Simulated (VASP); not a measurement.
# ZrRh3 (Pm-3m) in VASP: notebook, part 2 of 2

VASP 6.6.1. Earlier steps stand in the parts before.

## Step 3: Single point, r2SCAN

File POSCAR:

```
ZrRh3
1.0
    3.9200000000      0.0000000000      0.0000000000
    0.0000000000      3.9200000000      0.0000000000
    0.0000000000      0.0000000000      3.9200000000
Zr Rh
1 3
Direct
    0.0000000000      0.0000000000      0.0000000000
    0.0000000000      0.5000000000      0.5000000000
    0.5000000000      0.0000000000      0.5000000000
    0.5000000000      0.5000000000      0.0000000000
```

File INCAR.step1:

```
SYSTEM = ZrRh3
  PREC = Accurate
  ENCUT = 520
  ISMEAR = 0
  SIGMA = 0.1
  LREAL = .False.
  LASPH = .True.
  NELM = 60
  NBANDS = 36
  GGA = PE
  ALGO = Normal
  EDIFF = 1E-4
  LWAVE = .True.
  LCHARG = .False.
```

File INCAR.step2:

```
SYSTEM = ZrRh3
  PREC = Accurate
  ENCUT = 520
  EDIFF = 1E-6
  ISMEAR = 0
  SIGMA = 0.1
  LREAL = .False.
  LASPH = .True.
  NELM = 60
  ALGO = Normal
  ISIF = 2
  LWAVE = .False.
  LCHARG = .True.
  METAGGA = R2SCAN
  LMIXTAU = .True.
  LELF = .True.
  LVHAR = .True.
  NBANDS = 36
  ISTART = 1
```

File KPOINTS:

```
regular mesh
0
Gamma
  2 2 2
  0 0 0
```

Potentials or basis: VASP PAW PBE potentials, release 64 (Zr_sv, Rh_pv).

The run is started by

```bash
cat potpaw_PBE.64/Zr_sv/POTCAR potpaw_PBE.64/Rh_pv/POTCAR > POTCAR
cp INCAR.step1 INCAR
mpirun -np 1 vasp_std > vasp.out
cp INCAR.step2 INCAR
mpirun -np 1 vasp_std > vasp.out
```

OUTCAR:

```text
SYSTEM = ZrRh3
   PREC = Accurate
   ENCUT = 520
   EDIFF = 1E-6
   ISMEAR = 0
   LREAL = .False.
   LASPH = .True.
   NELM = 60
   ISIF = 2
   METAGGA = R2SCAN
   ISTART = 1

 ion  position               nearest neighbor table
   1  0.000  0.000  0.000-   2 2.77   3 2.77   4 2.77   2 2.77   3 2.77   2 2.77   4 2.77   2 2.77
                             3 2.77   4 2.77   3 2.77   4 2.77
   2  0.000  0.500  0.500-   1 2.77   3 2.77   4 2.77   1 2.77   4 2.77   1 2.77   3 2.77   1 2.77
                             3 2.77   4 2.77   4 2.77   3 2.77
   3  0.500  0.000  0.500-   1 2.77   2 2.77   4 2.77   1 2.77   4 2.77   2 2.77   4 2.77   4 2.77
                             1 2.77   2 2.77   1 2.77   2 2.77
   4  0.500  0.500  0.000-   1 2.77   2 2.77   3 2.77   2 2.77   3 2.77   1 2.77   3 2.77   3 2.77
                             1 2.77   2 2.77   2 2.77   1 2.77

  LATTYP: Found a simple cubic cell.
 ALAT       =     3.9200000000

  Lattice vectors:

 A1 = (   3.9200000000,   0.0000000000,   0.0000000000)
 A2 = (   0.0000000000,   3.9200000000,   0.0000000000)
 A3 = (   0.0000000000,   0.0000000000,   3.9200000000)

Analysis of symmetry for initial positions (statically):
=====================================================================
 Subroutine PRICEL returns:
 Original cell was already a primitive cell.

 Routine SETGRP: Setting up the symmetry group for a
 simple cubic supercell.

 Subroutine GETGRP returns: Found 48 space group operations
 (whereof 48 operations were pure point group operations)
 out of a pool of 48 trial point group operations.

The static configuration has the point symmetry O_h .

Analysis of symmetry for dynamics (positions and initial velocities):
=====================================================================
 Subroutine PRICEL returns:
 Original cell was already a primitive cell.

 Routine SETGRP: Setting up the symmetry group for a
 simple cubic supercell.

 Subroutine GETGRP returns: Found 48 space group operations
 (whereof 48 operations were pure point group operations)
 out of a pool of 48 trial point group operations.

The dynamic configuration has the point symmetry O_h .

 Subroutine INISYM returns: Found 48 space group operations
 (whereof 48 operations are pure point group operations),
 and found     1 'primitive' translations

----------------------------------------------------------------------------------------

                                     Primitive cell

  volume of cell :      60.2363

  direct lattice vectors                    reciprocal lattice vectors
     3.920000000  0.000000000  0.000000000     0.255102041  0.000000000  0.000000000
     0.000000000  3.920000000  0.000000000     0.000000000  0.255102041  0.000000000
     0.000000000  0.000000000  3.920000000     0.000000000  0.000000000  0.255102041

  length of vectors
     3.920000000  3.920000000  3.920000000     0.255102041  0.255102041  0.255102041

  position of ions in fractional coordinates (direct lattice)
     0.000000000  0.000000000  0.000000000
     0.000000000  0.500000000  0.500000000
     0.500000000  0.000000000  0.500000000
     0.500000000  0.500000000  0.000000000

  ion indices of the primitive-cell ions
   primitive index   ion index
                 1           1
[... 23 lines left out ...]
     0.000000000  0.000000000  0.000000000

 Subroutine IBZKPT returns following result:
 ===========================================

 Found      4 irreducible k-points:

 Following reciprocal coordinates:
            Coordinates               Weight
  0.000000  0.000000  0.000000      1.000000
  0.500000  0.000000  0.000000      3.000000
  0.500000  0.500000  0.000000      3.000000
  0.500000  0.500000  0.500000      1.000000
   k-points           NKPTS =      4   k-points in BZ     NKDIM =      4   number of bands    NBANDS=     36
   number of dos      NEDOS =    301   number of ions     NIONS =      4
   total plane-waves  NPLWV =  27000
   dimension x,y,z NGX =    30 NGY =   30 NGZ =   30
   dimension x,y,z NGXF=    60 NGYF=   60 NGZF=   60
   ions per type =               1   3
   NGX,Y,Z   is equivalent  to a cutoff of  12.72, 12.72, 12.72 a.u.
   NGXF,Y,Z  is equivalent  to a cutoff of  25.45, 25.45, 25.45 a.u.
 SYSTEM =  ZrRh3
   PREC   = accura    normal or accurate (medium, high low for compatibility)
   ISTART =      1    job   : 0-new  1-cont  2-samecut
   ICHARG =      0    charge: 1-file 2-atom 10-const
   ISPIN  =      1    spin polarized calculation?
   LNONCOLLINEAR =      F non collinear calculations
   LSORBIT =      F    spin-orbit coupling
   LASPH  =      T    aspherical Exc in radial PAW
   ENCUT  =  520.0 eV  38.22 Ry    6.18 a.u.   7.29  7.29  7.29*2*pi/ulx,y,z
   NELM   =     60;   NELMIN=  2; NELMDL=  0     # of ELM steps
   EDIFF  = 0.1E-05   stopping-criterion for ELM
   LREAL  =      F    real-space projection
   EDIFFG = 0.1E-04   stopping-criterion for IOM
   NSW    =      0    number of steps for IOM
   IBRION =     -1    ionic relax: 0-MD 1-quasi-New 2-CG
   NFREE  =      0    steps in history (QN), initial steepest desc. (CG)
   ISIF   =      2    stress and relaxation
   ISYM   =      2    0-nonsym 1-usesym 2-fastsym
   POTIM  = 0.5000    time-step for ionic-motion
   TEBEG  =    0.0;   TEEND  =   0.0 temperature during run
   PSTRESS=    0.0 pullay stress
   NELECT =      57.0000    total number of electrons
   NUPDOWN=      -1.0000    fix difference up-down
   EMIN   =  10.00;   EMAX   =-10.00  energy-range for DOS
   EFERMI =   0.00;   METHOD = LEGACY
   ISMEAR =     0;   SIGMA  =   0.10  broadening in eV -4-tet -1-fermi 0-gaus
   EFERMI_NEDOS =   21; number of points for ismear=-14 and -15
   IALGO  =     38    algorithm
   IMIX   =      4    mixing-type and parameters
     AMIX     =   0.40;   BMIX     =  1.00
     AMIX_MAG =   1.60;   BMIX_MAG =  1.00
  volume/ion in A,a.u.               =      15.06       101.62
  Fermi-wavevector in a.u.,A,eV,Ry     =   1.607239  3.037241 35.146791  2.583216
  Thomas-Fermi vector in A             =   2.703299
   LORBIT       =      0    0 simple, 1 ext, 2 COOP (PROOUT), +10 PAW based schemes
   METAGGA = R2SCAN    functional components
   LHFCALC =     F    Hartree Fock is set to
   AEXX    =    0.0000 exact exchange contribution
   IVDW    =     0    specifies the selected vdW correction
   LEPSILON=     F    determine dielectric tensor
   LRPA    =     F    only Hartree local field effects (RPA)
 non-spin polarized calculation
 Gauss-broadening in eV      SIGMA  =   0.10
  energy-cutoff  :      520.00
  volume of cell :       60.24
 maximum number of plane-waves:      1647
 NGX is ok and might be reduce to    30
   NGX = 15   NGY = 15   NGZ = 15

 number of electron      56.9999987 magnetization

 Free energy of the ion-electron system (eV)
  ---------------------------------------------------
  ext. energy  EPLUGINS =         0.00000000
  ---------------------------------------------------
  free energy    TOTEN  =       -98.81170804 eV

  energy without entropy =      -98.79249343  energy(sigma->0) =      -98.80210073

 E-fermi :  12.1250     XC(G=0): -14.4726

 val. band max:       12.1145391898   @ k =   0.0000   0.0000   0.0000
 cond. band min:      12.1991956815   @ k =   0.5000   0.5000   0.5000
 fundamental gap:      0.0846564918
 Fermi energy:        12.1249600034

 k-point     1 :       0.0000    0.0000    0.0000
  band No.  band energies     occupation
      1     -39.1660      2.00000
      2     -36.2844      2.00000
      3     -36.2844      2.00000
      4     -36.2844      2.00000
      5     -36.0263      2.00000
      6     -36.0263      2.00000
[... 145 lines left out ...]
     35      14.7445      0.00000
     36      15.9523      0.00000

------------------------ aborting loop because EDIFF is reached ----------------------------------------

  FORCE on cell =-STRESS in cart. coord.  units (eV):
  Direction    XX          YY          ZZ          XY          YZ          ZX
  --------------------------------------------------------------------------------------
  -------------------------------------------------------------------------------------
  Total        0.4058451      0.4058451      0.4058451      0.0000000      0.0000000      0.0000000
  in kB       10.7947520     10.7947520     10.7947520      0.0000000      0.0000000      0.0000000
  external PRESSURE =      10.7947520 kB  Pullay stress =       0.0000000 kB

 VOLUME and BASIS-vectors are now :
 -----------------------------------------------------------------------------
  energy-cutoff  :      520.00
  volume of cell :       60.24
      direct lattice vectors                 reciprocal lattice vectors
     3.920000000  0.000000000  0.000000000     0.255102041  0.000000000  0.000000000
     0.000000000  3.920000000  0.000000000     0.000000000  0.255102041  0.000000000
     0.000000000  0.000000000  3.920000000     0.000000000  0.000000000  0.255102041

 POSITION                                       TOTAL-FORCE (eV/Angst)
 -----------------------------------------------------------------------------------
      0.00000      0.00000      0.00000         0.000000      0.000000      0.000000
      0.00000      1.96000      1.96000         0.000000      0.000000      0.000000
      1.96000      0.00000      1.96000         0.000000      0.000000      0.000000
      1.96000      1.96000      0.00000         0.000000      0.000000      0.000000
 -----------------------------------------------------------------------------------
    total drift:                                0.000000      0.000000     -0.000000

  FREE ENERGIE OF THE ION-ELECTRON SYSTEM (eV)
  ---------------------------------------------------
  free  energy   TOTEN  =       -98.8117080383 eV

  energy  without entropy=      -98.7924934260  energy(sigma->0) =      -98.80210073
```

Run time: 2 min. Hardware: 1 thread of Intel Xeon 8259CL, shared host; peak memory 0.17 GiB.

Results:

```
Free energy            : -98.8117 eV
Pressure               : 1.1 GPa
Band gap on the k mesh : zero (an odd number of electrons rules out a gap without spin polarisation)
```

Levels at points of the mesh, in eV from the Fermi level:
| k point | band 25 | band 26 | band 27 | band 28 | band 29 | band 30 |
| --- | --- | --- | --- | --- | --- | --- |
| (0.00, 0.00, 0.00) | -1.09 | -0.01 | 0.50 | 0.50 | 0.50 | 3.11 |
| (0.50, 0.00, 0.00) | -1.97 | -1.87 | -1.87 | -1.81 | -0.81 | 0.50 |
| (0.50, 0.50, 0.00) | -2.36 | -2.30 | -2.30 | -2.24 | -1.74 | -1.43 |
| (0.50, 0.50, 0.50) | -2.53 | 0.07 | 0.07 | 0.07 | 0.22 | 0.94 |

Caveat: the k points lie up to 0.80 Å⁻¹ apart, too coarse for converged energies and pressures of a metal; the PAW data sets were made with another functional, which shifts forces and pressure a little.

## Step 4: Single point, r2SCAN

POSCAR is that of step 3.

File INCAR.step1:

```
SYSTEM = ZrRh3
PREC     = Accurate       ! precision mode
ENCUT    = 520            ! plane-wave cutoff, eV
ISMEAR   = 0              ! smearing method
SIGMA    = 0.1            ! smearing width, eV
LREAL    = .FALSE.        ! projectors in reciprocal space
LASPH    = .TRUE.         ! aspherical terms in the spheres
NELM     = 60             ! most SCF steps
NBANDS   = 36             ! bands
GGA      = PE             ! functional
ALGO     = Normal         ! electronic algorithm
EDIFF    = 1E-4           ! SCF threshold, eV
LWAVE    = .TRUE.         ! write WAVECAR
LCHARG   = .FALSE.        ! write CHGCAR
```

File INCAR.step2:

```
SYSTEM = ZrRh3
PREC     = Accurate       ! precision mode
ENCUT    = 520            ! plane-wave cutoff, eV
EDIFF    = 1E-6           ! SCF threshold, eV
ISMEAR   = 0              ! smearing method
SIGMA    = 0.1            ! smearing width, eV
LREAL    = .FALSE.        ! projectors in reciprocal space
LASPH    = .TRUE.         ! aspherical terms in the spheres
NELM     = 60             ! most SCF steps
ALGO     = Normal         ! electronic algorithm
ISIF     = 2              ! what is computed and relaxed
LWAVE    = .FALSE.        ! write WAVECAR
LCHARG   = .FALSE.        ! write CHGCAR
METAGGA  = R2SCAN         ! meta-GGA
LMIXTAU  = .TRUE.       
NBANDS   = 36             ! bands
ISTART   = 1
```

File KPOINTS:

```
Automatic mesh
0
G
  4 4 4
  0 0 0
```

The run is started by

```bash
cat potpaw_PBE.64/Zr_sv/POTCAR potpaw_PBE.64/Rh_pv/POTCAR > POTCAR
cp INCAR.step1 INCAR
mpirun -np 1 vasp_std > vasp.out
cp INCAR.step2 INCAR
mpirun -np 1 vasp_std > vasp.out
```

Wall time 3 min (1 thread of Intel Xeon 8259CL, shared host); peak memory 0.18 GiB.

The run converged. Its results:

| Quantity | Value |
| --- | --- |
| Free energy | -98.1841 eV |
| Pressure | 2.5 GPa |
| Band gap on the k mesh | zero (an odd number of electrons rules out a gap without spin polarisation) |

Levels at points of the mesh, in eV from the Fermi level:
```tsv
k point	band 25	band 26	band 27	band 28	band 29	band 30	band 31	band 32
(0.00, 0.00, 0.00)	-0.38	0.63	1.16	1.16	1.16	3.98	3.98	4.00
(0.50, 0.00, 0.00)	-1.22	-1.19	-1.19	-1.12	-0.11	1.16	1.75	1.75
(0.50, 0.50, 0.00)	-1.68	-1.59	-1.59	-1.38	-1.08	-0.75	2.46	2.46
(0.50, 0.50, 0.50)	-1.82	0.73	0.73	0.73	0.96	1.75	1.75	1.75
```

Caveat: the k points lie up to 0.40 Å⁻¹ apart, too coarse for converged energies and pressures of a metal; the PAW data sets were made with another functional, which shifts forces and pressure a little.

## Step 5: Single point, r2SCAN

POSCAR is that of step 4.

File INCAR.step1:

```
SYSTEM = ZrRh3
PREC = Accurate ; ENCUT = 520
ISMEAR = 0 ; SIGMA = 0.1
LREAL = .False. ; LASPH = .True.
NELM = 100 ; NBANDS = 36
GGA = PE ; ALGO = Normal
EDIFF = 1E-4 ; LWAVE = .True.
LCHARG = .False.
```

File INCAR.step2:

```
SYSTEM = ZrRh3
PREC = Accurate ; ENCUT = 520
EDIFF = 1E-6 ; ISMEAR = 0
SIGMA = 0.1 ; LREAL = .False.
LASPH = .True. ; NELM = 100
ALGO = Normal ; ISIF = 2
LWAVE = .False. ; LCHARG = .False.
METAGGA = R2SCAN ; LMIXTAU = .True.
NBANDS = 36 ; ISTART = 1
```

File KPOINTS:

```
Automatic mesh
0
Gamma
  6 6 6
  0 0 0
```

The run is started by

```bash
cat potpaw_PBE.64/Zr_sv/POTCAR potpaw_PBE.64/Rh_pv/POTCAR > POTCAR
cp INCAR.step1 INCAR
mpirun -np 1 vasp_std > vasp.out
cp INCAR.step2 INCAR
mpirun -np 1 vasp_std > vasp.out
```

It took 4.3 min on 1 thread of Intel Xeon 8259CL, shared host; peak memory 0.19 GiB.

It converged, with:

* Free energy: -98.1449 eV
* Pressure: 2.2 GPa
* Band gap on the k mesh: zero (an odd number of electrons rules out a gap without spin polarisation)

Levels at points of the mesh, in eV from the Fermi level:
| k point | band 24 | band 25 | band 26 | band 27 | band 28 | band 29 | band 30 | band 31 | band 32 | band 33 |
| --- | --- | --- | --- | --- | --- | --- | --- | --- | --- | --- |
| (0.00, 0.00, 0.00) | -0.41 | -0.41 | 0.58 | 1.13 | 1.13 | 1.13 | 3.93 | 3.93 | 3.96 | 3.96 |
| (0.50, 0.00, 0.00) | -1.63 | -1.24 | -1.23 | -1.23 | -1.17 | -0.14 | 1.13 | 1.69 | 1.69 | 2.90 |
| (0.50, 0.50, 0.00) | -2.77 | -1.73 | -1.61 | -1.61 | -1.42 | -1.13 | -0.78 | 2.40 | 2.40 | 3.10 |
| (0.50, 0.50, 0.50) | -1.87 | -1.87 | 0.69 | 0.69 | 0.69 | 0.93 | 1.70 | 1.70 | 1.70 | 3.39 |

Caveat: the PAW data sets were made with another functional, which shifts forces and pressure a little.

## Step 6: Single point, r2SCAN

POSCAR is that of step 5.

File INCAR.step1:

```
SYSTEM = ZrRh3
PREC     = Accurate       ! precision mode
ENCUT    = 520            ! plane-wave cutoff, eV
ISMEAR   = 0              ! smearing method
SIGMA    = 0.1            ! smearing width, eV
LREAL    = .False.        ! projectors in reciprocal space
LASPH    = .True.         ! aspherical terms in the spheres
NELM     = 60             ! most SCF steps
NBANDS   = 36             ! bands
GGA      = PE             ! functional
ALGO     = Normal         ! electronic algorithm
EDIFF    = 1E-4           ! SCF threshold, eV
LWAVE    = .True.         ! write WAVECAR
LCHARG   = .False.        ! write CHGCAR
```

File INCAR.step2:

```
SYSTEM = ZrRh3
PREC     = Accurate       ! precision mode
ENCUT    = 520            ! plane-wave cutoff, eV
EDIFF    = 1E-6           ! SCF threshold, eV
ISMEAR   = 0              ! smearing method
SIGMA    = 0.1            ! smearing width, eV
LREAL    = .False.        ! projectors in reciprocal space
LASPH    = .True.         ! aspherical terms in the spheres
NELM     = 60             ! most SCF steps
ALGO     = Normal         ! electronic algorithm
ISIF     = 2              ! what is computed and relaxed
LWAVE    = .False.        ! write WAVECAR
LCHARG   = .True.         ! write CHGCAR
METAGGA  = R2SCAN         ! meta-GGA
LMIXTAU  = .True.       
LELF     = .True.         ! ELF
LVHAR    = .True.       
NBANDS   = 36             ! bands
ISTART   = 1
```

File KPOINTS:

```
Automatic mesh
0
Gamma
  8 8 8
  0 0 0
```

Potentials or basis: VASP PAW PBE potentials, release 64 (Zr_sv, Rh_pv).

The run is started by

```bash
cat potpaw_PBE.64/Zr_sv/POTCAR potpaw_PBE.64/Rh_pv/POTCAR > POTCAR
cp INCAR.step1 INCAR
mpirun -np 1 vasp_std > vasp.out
cp INCAR.step2 INCAR
mpirun -np 1 vasp_std > vasp.out
```

It took 6.5 min on 1 thread of Intel Xeon 8259CL, shared host; peak memory 0.21 GiB.

Results (log left out):

```
Free energy            : -98.1484 eV
Pressure               : 2.4 GPa
Band gap on the k mesh : zero (an odd number of electrons rules out a gap without spin polarisation)
```

Levels at points of the mesh, in eV from the Fermi level:
```
           k point  band 25  band 26  band 27  band 28  band 29  band 30  band 31  band 32  band 33  band 34
(0.00, 0.00, 0.00)    -0.34     0.65     1.19     1.19     1.19     4.02     4.02     4.04     4.04     4.04
(0.50, 0.00, 0.00)    -1.18    -1.16    -1.16    -1.10    -0.08     1.20     1.79     1.79     2.99     3.33
(0.50, 0.50, 0.00)    -1.66    -1.55    -1.55    -1.34    -1.06    -0.71     2.49     2.49     3.20     3.38
(0.50, 0.50, 0.50)    -1.79     0.76     0.76     0.76     1.02     1.79     1.79     1.79     3.47     3.47
```

Caveat: the PAW data sets were made with another functional, which shifts forces and pressure a little.

## Step 7: Summary

```csv
k mesh,gap on the mesh (eV),pressure (GPa)
1 × 1 × 1,none,10.6
2 × 2 × 2,none,1.1
4 × 4 × 4,none,2.5
6 × 6 × 6,none,2.2
8 × 8 × 8,none,2.4
```

Alike in all rows: task single point; level r2SCAN; potentials or basis VASP PAW PBE potentials, release 64 (Zr_sv, Rh_pv); no spin polarisation; cell as given; cutoff (eV) 520; smearing gaussian 0.1 eV.

Caveats: some runs use coarse meshes; the PAW data sets were made with another functional, which shifts forces and pressure a little.

Absolute energies hang on the potentials; compare differences alone.
